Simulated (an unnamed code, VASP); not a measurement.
**Cross-check of Ga12Ge13O44 (amorphous 32Ga2O3-68GeO2 (mol %)) between VASP and the unnamed code**

Aim: how closely do two programs agree when they are given the same cell, functional and k mesh? Of the first pair: The structure shown is the start of the unnamed-code relaxation below; VASP solves that cell, so the two are compared at the walk's first step.

Method: plane waves, with VASP 6.6.1 beside it; RPBE, in the unnamed code.

## (1) Starting point

The cell holds 69 atoms: 12 Ga, 13 Ge and 44 O. Its edges and angles: a = 9.383 Å, b = 9.383 Å, c = 9.383 Å, α = 90.0°, β = 90.0°, γ = 90.0°. As first built, before any earlier steps moved the atoms or strained the cell (in the runner's words): 69 atoms (12 Fe, 13 Ge, 44 O) placed at random at 4.74 g/cm^3, melted at 5000 K for 10 ps at fixed volume with the Morse and Coulomb pair potential with partial charges (Pedone, Malavasi, Menziani, Cormack and Segre, J. Phys. Chem. B 110, 11780 (2006)). Quenched from 5000 K to 300 K at 20 K/ps and fixed volume, held 5 ps, then minimised at fixed cell. Then Fe was replaced by Ga and the cell scaled by 1.006 (the potential has no terms for the new elements, so the cell is a start for a DFT relaxation).

## (2) the unnamed code: relaxation, RPBE

The unnamed code runs on its PAW soft_1 files.

The two programs are compared at the cell with which this relaxation starts, whose forces are those of its first step.

Input file input.yaml:

```yaml
crystal:
  lattice:
    - [9.38326, 0.0, 0.0]
    - [0.0, 9.38326, 0.0]
    - [0.0, 0.0, 9.38326]
  atoms:
    - { symbol: Ga, position: [0.31252, 0.1619, 0.84962] }
    - { symbol: Ga, position: [0.92661, 0.27167, 0.84763] }
    - { symbol: Ga, position: [0.78601, 0.81624, 0.55241] }
    - { symbol: Ga, position: [0.47655, 0.62189, 0.60724] }
    - { symbol: Ga, position: [0.72128, 0.40924, 0.64422] }
    - { symbol: Ga, position: [0.27881, 0.56842, 0.2507] }
    - { symbol: Ga, position: [0.02191, 0.92959, 0.74773] }
    - { symbol: Ga, position: [0.53118, 0.36889, 0.3343] }
    - { symbol: Ga, position: [0.26082, 0.49297, 0.87757] }
    - { symbol: Ga, position: [0.55032, 0.06316, 0.17907] }
    - { symbol: Ga, position: [0.83132, 0.92226, 0.1628] }
    - { symbol: Ga, position: [0.38547, 0.84465, 0.90543] }
    - { symbol: Ge, position: [0.06232, 0.71792, 0.04375] }
    - { symbol: Ge, position: [0.62201, 0.68794, 0.29383] }
    - { symbol: Ge, position: [0.91296, 0.57352, 0.33335] }
    - { symbol: Ge, position: [0.03247, 0.59687, 0.6842] }
    - { symbol: Ge, position: [0.06635, 0.33142, 0.15001] }
    - { symbol: Ge, position: [0.23967, 0.82869, 0.4954] }
    - { symbol: Ge, position: [0.68042, 0.02649, 0.84493] }
    - { symbol: Ge, position: [0.58921, 0.36591, 0.97413] }
    - { symbol: Ge, position: [0.91619, 0.13874, 0.4642] }
    - { symbol: Ge, position: [0.73249, 0.67929, 0.87815] }
    - { symbol: Ge, position: [0.19296, 0.99246, 0.16842] }
    - { symbol: Ge, position: [0.23206, 0.31824, 0.53848] }
    - { symbol: Ge, position: [0.49172, 0.07034, 0.56491] }
    - { symbol: O, position: [0.91503, 0.45205, 0.73947] }
    - { symbol: O, position: [0.93269, 0.97038, 0.54948] }
    - { symbol: O, position: [0.66485, 0.5964, 0.71738] }
    - { symbol: O, position: [0.08492, 0.20629, 0.51899] }
    - { symbol: O, position: [0.30254, 0.37297, 0.37495] }
    - { symbol: O, position: [0.52154, 0.12625, 0.38864] }
    - { symbol: O, position: [0.87045, 0.76583, 0.74772] }
    - { symbol: O, position: [0.85699, 0.07509, 0.3016] }
    - { symbol: O, position: [0.92529, 0.33837, 0.03656] }
    - { symbol: O, position: [0.20101, 0.91992, 0.33972] }
    - { symbol: O, position: [0.12476, 0.77172, 0.62862] }
    - { symbol: O, position: [0.8771, 0.06255, 0.82049] }
    - { symbol: O, position: [0.59346, 0.85297, 0.21274] }
    - { symbol: O, position: [0.8242, 0.76403, 0.31804] }
    - { symbol: O, position: [0.08855, 0.62688, 0.87588] }
    - { symbol: O, position: [0.05502, 0.64354, 0.22056] }
    - { symbol: O, position: [0.86294, 0.72504, 0.01879] }
    - { symbol: O, position: [0.25956, 0.74076, 0.0599] }
    - { symbol: O, position: [0.37808, 0.92307, 0.57044] }
    - { symbol: O, position: [0.41851, 0.36119, 0.89556] }
    - { symbol: O, position: [0.6909, 0.28556, 0.83566] }
    - { symbol: O, position: [0.93774, 0.60607, 0.51532] }
    - { symbol: O, position: [0.62306, 0.83302, 0.87786] }
    - { symbol: O, position: [0.65288, 0.53802, 0.9791] }
    - { symbol: O, position: [0.56004, 0.2837, 0.13905] }
    - { symbol: O, position: [0.13893, 0.26308, 0.84942] }
    - { symbol: O, position: [0.20291, 0.44622, 0.08839] }
    - { symbol: O, position: [0.30851, 0.66823, 0.44175] }
    - { symbol: O, position: [0.20871, 0.96722, 0.83752] }
    - { symbol: O, position: [0.60494, 0.7327, 0.47775] }
    - { symbol: O, position: [0.04454, 0.90592, 0.08927] }
    - { symbol: O, position: [0.99729, 0.40356, 0.30706] }
    - { symbol: O, position: [0.37987, 0.66155, 0.78811] }
    - { symbol: O, position: [0.651, 0.00339, 0.64084] }
    - { symbol: O, position: [0.73144, 0.52324, 0.31549] }
    - { symbol: O, position: [0.18837, 0.46907, 0.64504] }
    - { symbol: O, position: [0.49135, 0.06597, 0.84482] }
    - { symbol: O, position: [0.13588, 0.16635, 0.16956] }
    - { symbol: O, position: [0.36115, 0.01571, 0.09523] }
    - { symbol: O, position: [0.48141, 0.57412, 0.2407] }
    - { symbol: O, position: [0.70828, 0.04209, 0.0355] }
    - { symbol: O, position: [0.35883, 0.20161, 0.6207] }
    - { symbol: O, position: [0.79725, 0.25758, 0.5365] }
    - { symbol: O, position: [0.53885, 0.43126, 0.53477] }
kpoints:
  mp_grid: { grid: [1, 1, 1] }
hamiltonian:
  xc: rpbe
  pseudopotentials: { kind: paw, paw: { folder: soft_1 } }
scf:
  occupations: { method: gaussian, width: 0.025 }
output:
  forces: true
relax:
  f_tol: 0.05
  max_steps: 120
```

On the command line:

```console
> dft run input.yaml --threads 4 --pin off --max-ram 8192MiB --backend cpu --events-out ev --progress --plain --runs-dir out
```

Numbers of over 12 decimals in the logs are rounded to 6 here.

Output:

```text
Engine: dft, aarch64-unknown-linux-gnu
Pseudopotentials: kind: paw
Pseudopotential: Ga, paw, valence charge 13, recommended cutoff 420 eV (normal), soft_1/Ga.paw
Pseudopotential: Ge, paw, valence charge 14, recommended cutoff 420 eV (normal), soft_1/Ge.paw
Pseudopotential: O, paw, valence charge 6, recommended cutoff 420 eV (normal), soft_1/O.paw
Functional definition: RPBE
  parameter kappa = 0.804
  parameter beta = 0.066725
  exchange = rpbe_x(kappa = kappa, mu = beta*pi^2/3)
  correlation = pbe_c(beta = beta)
Crystal: 69 atoms, lattice volume = 826.154 Å³
Basis set: ecut = 420 eV, 16135 PW (Γ), exchange–correlation on 128×128×128 points (8 copies of the dense FFT grid, shifted against one another)
Bands: 370, of which v1, the nominal top of the filled ones, is band 301 counted from 1 (300 counted from 0)
Symmetry: 1 space group operations
Space group: P1 (ITA 1), of the structure as read, at distance tolerance 9.4e-5 Å
k-points: 1
Non-local potential: Ga, projectors of the file, l = 0: 2, l = 1: 2, l = 2: 3, l = 3: 1
Non-local potential: Ge, projectors of the file, l = 0: 2, l = 1: 2, l = 2: 3, l = 3: 1
Non-local potential: O, projectors of the file, l = 0: 2, l = 1: 2, l = 2: 1
PAW form: soft (Blöchl's): semilocal exchange-correlation on the pseudo side does not see the compensation charge
PAW frozen core: Ga, regenerated for the run's functional, and the local potential with it (the file was generated under x = pbe(κ = 0.804, μ = 0.219515), c = pbe(β = 0.066725))
PAW frozen core: Ge, regenerated for the run's functional, and the local potential with it (the file was generated under x = pbe(κ = 0.804, μ = 0.219515), c = pbe(β = 0.066725))
PAW frozen core: O, regenerated for the run's functional, and the local potential with it (the file was generated under x = pbe(κ = 0.804, μ = 0.219515), c = pbe(β = 0.066725))
PAW one-centre angular grid: Ga, 590 points (default); XC on 64 Gauss nodes
PAW one-centre angular grid: Ge, 590 points (default); XC on 64 Gauss nodes
PAW one-centre angular grid: O, 110 points (default); XC on 64 Gauss nodes
Initial density: superposition of atomic densities (chi_scale 0.1, normalization cell, long waves kept (reshape's long-wave potential 0.32 eV rms))
Initial wavefunctions: pseudopotential atomic-orbital guess
Functional: x = rpbe, c = pbe(β = 0.066725)
SCF iter   1: F=—  HF=-126424.511996 eV  |F-HF|=—  |Δ(HF+E_count)|=         —  Δρ=1.13e-1  dr2=6.10e1  ethr=3.10e-3  ⟨swp⟩=6.0  Hψ=1476  notcnv=0
preconditioner: auto → Resta (q_TF=auto, 2.588 Å⁻¹)  ε∞=3.5  [insulator: Δε(μ)=1.600 eV  Ē_g=20.072 eV  σ=0.025 eV  W_gap=1.00  n_scr=250 (ndim 8)  ℏωp=31.7 eV  f_vac=0.034  D(μ)=0.00/eV (n_scr^D=0)  ε∞_Penn≈3.5]
SCF iter   2: F=—  HF=-126409.684616 eV  |F-HF|=—  |Δ(HF+E_count)|=    1.48e1  Δρ=5.06e-2  dr2=9.91e0  ethr=3.10e-3  ⟨swp⟩=2.0  Hψ=655  notcnv=0  defer=61
SCF iter   3: F=—  HF=-126407.368964 eV  |F-HF|=—  |Δ(HF+E_count)|=    2.32e0  Δρ=1.64e-2  dr2=1.85e0  ethr=1.65e-3  ⟨swp⟩=3.0  Hψ=565  notcnv=0  defer=61
SCF iter   4: F=—  HF=-126407.258286 eV  |F-HF|=—  |Δ(HF+E_count)|=   1.11e-1  Δρ=5.35e-3  dr2=2.01e-1  ethr=3.07e-4  ⟨swp⟩=3.0  Hψ=521  notcnv=0  defer=61
SCF iter   5: F=—  HF=-126407.345604 eV  |F-HF|=—  |Δ(HF+E_count)|=   8.73e-2  Δρ=3.43e-3  dr2=8.15e-2  ethr=3.34e-5  ⟨swp⟩=2.0  Hψ=678  notcnv=0  defer=61
SCF iter   6: F=—  HF=-126407.390356 eV  |F-HF|=—  |Δ(HF+E_count)|=   4.48e-2  Δρ=1.23e-3  dr2=1.15e-2  ethr=1.35e-5  ⟨swp⟩=2.0  Hψ=514  notcnv=0  defer=61
SCF iter   7: F=—  HF=-126407.391630 eV  |F-HF|=—  |Δ(HF+E_count)|=   1.27e-3  Δρ=3.60e-4  dr2=1.11e-3  ethr=1.91e-6  ⟨swp⟩=2.0  Hψ=610  notcnv=0  defer=61
SCF iter   8: F=—  HF=-126407.394513 eV  |F-HF|=—  |Δ(HF+E_count)|=   2.88e-3  Δρ=2.81e-4  dr2=5.99e-4  ethr=1.85e-7  ⟨swp⟩=2.0  Hψ=727  notcnv=0  defer=61
SCF iter   9: F=—  HF=-126407.394791 eV  |F-HF|=—  |Δ(HF+E_count)|=   2.77e-4  Δρ=7.96e-5  dr2=5.09e-5  ethr=9.95e-8  ⟨swp⟩=2.0  Hψ=610  notcnv=0  defer=61
SCF iter  10: F=-126407.394881 eV  HF=-126407.394875 eV  |F-HF|=6.57e-6  |Δ(HF+E_count)|=   8.41e-5  Δρ=4.17e-5  dr2=1.32e-5  ethr=8.45e-9  ⟨swp⟩=4.0  Hψ=974  notcnv=0
SCF 1 converged in 10 iterations: F = -126407.394881 eV  dr2 = 1.32e-5
  greatest PAW one-centre occupation: 0.999 electrons in one spin orbital (limit 2), on the Ge atom at site 12 (counted from 0), in its partial waves of l = 2
relax step   1: F+E_penalty+E_count = -126407.39488119 eV  Δ(F+E_penalty+E_count) = +0.000e0 eV  max|allowed force component| = 2.403e0 eV/Å  Δτ_max = 0.0000 Å  (10 SCF iters, dr2 threshold 6.25e-5 eV, accepted)
Initial density: handed on by an earlier stage of this run
Initial wavefunctions: those handed on with the density
iter 1 solved again at ethr=2.56e-4 eV; its pass at ethr=3.10e-3 eV (dr2=1.54e0 eV) is discarded
[...]
atom  15  Ge     0.02297845    -0.00933938     0.01244040
  atom  16  Ge    -0.00246694     0.00958546    -0.00682276
  atom  17  Ge    -0.02246690    -0.00903433    -0.01884812
  atom  18  Ge    -0.01041097     0.01182576    -0.00619655
  atom  19  Ge    -0.00584532    -0.00011300     0.00405397
  atom  20  Ge    -0.00615089     0.00346628    -0.00531177
  atom  21  Ge    -0.00487070     0.00044417     0.00434713
  atom  22  Ge     0.00840641    -0.00354568    -0.00148778
  atom  23  Ge     0.02888480    -0.01639136     0.01929228
  atom  24  Ge    -0.01615260     0.01512691     0.02633575
  atom  25  Ge     0.00692926     0.00373032     0.00315130
  atom  26  O      0.00564994    -0.00769147     0.00289683
  atom  27  O     -0.00118377    -0.00174950     0.00509426
  atom  28  O      0.00263158    -0.00569265    -0.00424069
  atom  29  O      0.01577669    -0.00328685     0.00562380
  atom  30  O      0.01227813     0.00817051     0.00634078
  atom  31  O      0.00331559     0.00291290     0.00496930
  atom  32  O     -0.00509565     0.00008899     0.00352466
  atom  33  O     -0.00521330     0.00009271    -0.01327865
  atom  34  O      0.00545182    -0.00097114     0.00276629
  atom  35  O     -0.00085791     0.00336285    -0.01312376
  atom  36  O      0.00360171    -0.00452552     0.00728549
  atom  37  O     -0.00616256    -0.00999837     0.00369021
  atom  38  O     -0.00135400     0.00114017    -0.00468188
[...]
atom  62  O     -0.01035988    -0.00176197     0.01159899
  atom  63  O     -0.00599181     0.03322920     0.00898639
  atom  64  O     -0.02008564    -0.01917113    -0.00619729
  atom  65  O     -0.00628577     0.00767793    -0.00068717
  atom  66  O      0.01140346    -0.00894878     0.00648085
  atom  67  O      0.00273018    -0.00785732    -0.00251563
  atom  68  O     -0.00396528     0.01077523     0.01001807
  atom  69  O     -0.00320349     0.00004835    -0.00361107
  max |Σ_I F_I| component: 2.40e-5 eV/Å
--- Relaxed structure (12 steps of the walk, 11 accepted, 0 SCFs on fresh bases) ---
  F+E_penalty+E_count = -126413.04364904 eV   max|allowed force component| = 3.323e-2 eV/Å
  atoms:
    - { symbol: Ga, position: [0.285971, 0.144829, 0.816461] }
    - { symbol: Ga, position: [0.932913, 0.264457, 0.870948] }
    - { symbol: Ga, position: [0.818728, 0.779504, 0.524852] }
    - { symbol: Ga, position: [0.505564, 0.618507, 0.607074] }
    - { symbol: Ga, position: [0.723817, 0.387855, 0.651601] }
    - { symbol: Ga, position: [0.280454, 0.554522, 0.268125] }
    - { symbol: Ga, position: [0.000699923, 0.933694, 0.731711] }
    - { symbol: Ga, position: [0.521914, 0.362534, 0.343757] }
    - { symbol: Ga, position: [0.243318, 0.456773, 0.900013] }
    - { symbol: Ga, position: [0.546607, 0.076893, 0.176527] }
    - { symbol: Ga, position: [0.829449, 0.912191, 0.168150] }
    - { symbol: Ga, position: [0.356991, 0.843303, 0.854485] }
    - { symbol: Ge, position: [0.081367, 0.737300, 0.033963] }
    - { symbol: Ge, position: [0.627687, 0.675886, 0.283954] }
    - { symbol: Ge, position: [0.932543, 0.585521, 0.319512] }
    - { symbol: Ge, position: [0.024456, 0.581272, 0.686667] }
    - { symbol: Ge, position: [0.074135, 0.330312, 0.162209] }
    - { symbol: Ge, position: [0.250253, 0.816944, 0.503652] }
    - { symbol: Ge, position: [0.662425, 0.042315, 0.849218] }
    - { symbol: Ge, position: [0.584379, 0.388223, 0.978035] }
    - { symbol: Ge, position: [0.891983, 0.132112, 0.457019] }
    - { symbol: Ge, position: [0.739191, 0.686945, 0.874667] }
    - { symbol: Ge, position: [0.194785, 0.999809, 0.204674] }
    - { symbol: Ge, position: [0.197239, 0.317404, 0.518967] }
    - { symbol: Ge, position: [0.477264, 0.087567, 0.552836] }
    - { symbol: O, position: [0.910619, 0.419977, 0.739555] }
    - { symbol: O, position: [0.890745, 0.964078, 0.561605] }
    - { symbol: O, position: [0.669947, 0.575423, 0.725518] }
    - { symbol: O, position: [0.066058, 0.181618, 0.534601] }
    - { symbol: O, position: [0.308011, 0.371595, 0.373908] }
    - { symbol: O, position: [0.518018, 0.147777, 0.376326] }
    - { symbol: O, position: [0.887718, 0.742777, 0.741217] }
    - { symbol: O, position: [0.838383, 0.077635, 0.286567] }
    - { symbol: O, position: [0.923019, 0.333987, 0.055216] }
    - { symbol: O, position: [0.166353, 0.923697, 0.374476] }
    - { symbol: O, position: [0.111652, 0.770118, 0.623959] }
    - { symbol: O, position: [0.876979, 0.070879, 0.829079] }
    - { symbol: O, position: [0.628154, 0.841924, 0.195808] }
    - { symbol: O, position: [0.875316, 0.776971, 0.325145] }
    - { symbol: O, position: [0.094139, 0.593320, 0.878287] }
    - { symbol: O, position: [0.093835, 0.648487, 0.210889] }
    - { symbol: O, position: [0.878393, 0.746353, 0.019635] }
    - { symbol: O, position: [0.272704, 0.756759, 0.018362] }
    - { symbol: O, position: [0.397930, 0.917994, 0.569569] }
    - { symbol: O, position: [0.422329, 0.379789, 0.876697] }
    - { symbol: O, position: [0.689799, 0.280249, 0.852532] }
    - { symbol: O, position: [0.918254, 0.595206, 0.516689] }
    - { symbol: O, position: [0.636159, 0.844454, 0.843896] }
    - { symbol: O, position: [0.657200, 0.562876, 1.003839] }
[...]
- { symbol: O, position: [0.446903, 0.034926, 0.864863] }
    - { symbol: O, position: [0.132613, 0.172195, 0.239046] }
    - { symbol: O, position: [0.366155, 0.010904, 0.137042] }
    - { symbol: O, position: [0.484153, 0.552567, 0.242316] }
    - { symbol: O, position: [0.696781, 0.051387, 0.043870] }
    - { symbol: O, position: [0.336161, 0.207224, 0.621818] }
    - { symbol: O, position: [0.780707, 0.275943, 0.496484] }
    - { symbol: O, position: [0.552265, 0.431668, 0.532766] }
```

Run time: 95 s. Hardware: 4 threads of Arm Neoverse V1, shared host; peak memory 1.2 GiB.

In the SCF lines HF is the Harris–Foulkes energy and dr2 the Hartree energy of the density residual, in eV; the loop may stop once dr2 is under the threshold and the program's other checks hold. Hψ counts applications of the Hamiltonian.

(Continued in part 2 of 3.)

[Lines on the potential files, build, host, timing and source positions are cut from VASP's logs without a mark.]

[Logs are printed without paths, hosts, clocks, repeated set-up lines and the standing remarks that a program may print on its own settings, such as how far it seeks lower states.]

[Hosts, paths, dates, database ids (printed as entryN), source tags and the programs' standing remarks are cut or masked in the printed files.]

[VASP runs that did not converge can be left out without a line of their own.]
